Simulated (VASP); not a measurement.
Input of a VASP 6.6.1 run:

File INCAR:

```
ALGO     = Fast           # electronic algorithm
EDIFF    = 1E-6           # SCF threshold, eV
ENCUT    = 520            # plane-wave cutoff, eV
GGA      = PE             # functional
ISIF     = 2              # what is computed and relaxed
ISMEAR   = 0              # smearing method
LASPH    = True           # aspherical terms in the spheres
LCHARG   = False          # write CHGCAR
LREAL    = False          # projectors in reciprocal space
LWAVE    = False          # write WAVECAR
NBANDS   = 68             # bands
NELM     = 100            # most SCF steps
PREC     = Accurate       # precision mode
SIGMA    = 0.1            # smearing width, eV
```

The input KPOINTS:

```
k-points
0
Gamma
  4 6 4
```

POSCAR

```
GeRh
1.0
    5.6717996976      0.0000000000      0.0000000000
    0.0000000000      3.4273075018      0.0000000000
    0.0000000000      0.0000000000      6.3971104642
Ge Rh
4 4
Direct
    0.8074683217      0.7500000000      0.4289824487
    0.1925316783      0.2500000000      0.5710175513
    0.3074683217      0.7500000000      0.0710175513
    0.6925316783      0.2500000000      0.9289824487
    0.9952412197      0.7500000000      0.7964520624
    0.0047587803      0.2500000000      0.2035479376
    0.4952412197      0.7500000000      0.7035479376
    0.5047587803      0.2500000000      0.2964520624
```

Potentials or basis: VASP PAW PBE potentials, release 64 (Ge_d, Rh_pv).

Launch:

```bash
$ cat potpaw_PBE.64/Ge_d/POTCAR potpaw_PBE.64/Rh_pv/POTCAR > POTCAR
$ mpirun -np 1 vasp_std > vasp.out
```

Question: Predict the band gap on the k mesh.

Answer: None (metal or under the smearing width).

Question: Predict the pressure.

Answer: 0.3 GPa.

Question: Estimate the largest force.

Answer: 0.014 eV/Å.

Forces in eV/Å, atoms in the order of the input:
```
Ge  -0.001  0.000  0.003
Ge   0.001  0.000 -0.003
Ge  -0.001  0.000 -0.003
Ge   0.001  0.000  0.003
Rh  -0.005  0.000  0.013
Rh   0.005  0.000 -0.013
Rh  -0.005  0.000 -0.013
Rh   0.005  0.000  0.013
```

Timing: the PBE single point behind this (8 atoms in its input) took 5.1 min on one MPI rank of Intel Xeon Platinum 8488C (Sapphire Rapids). The host was shared with other jobs.
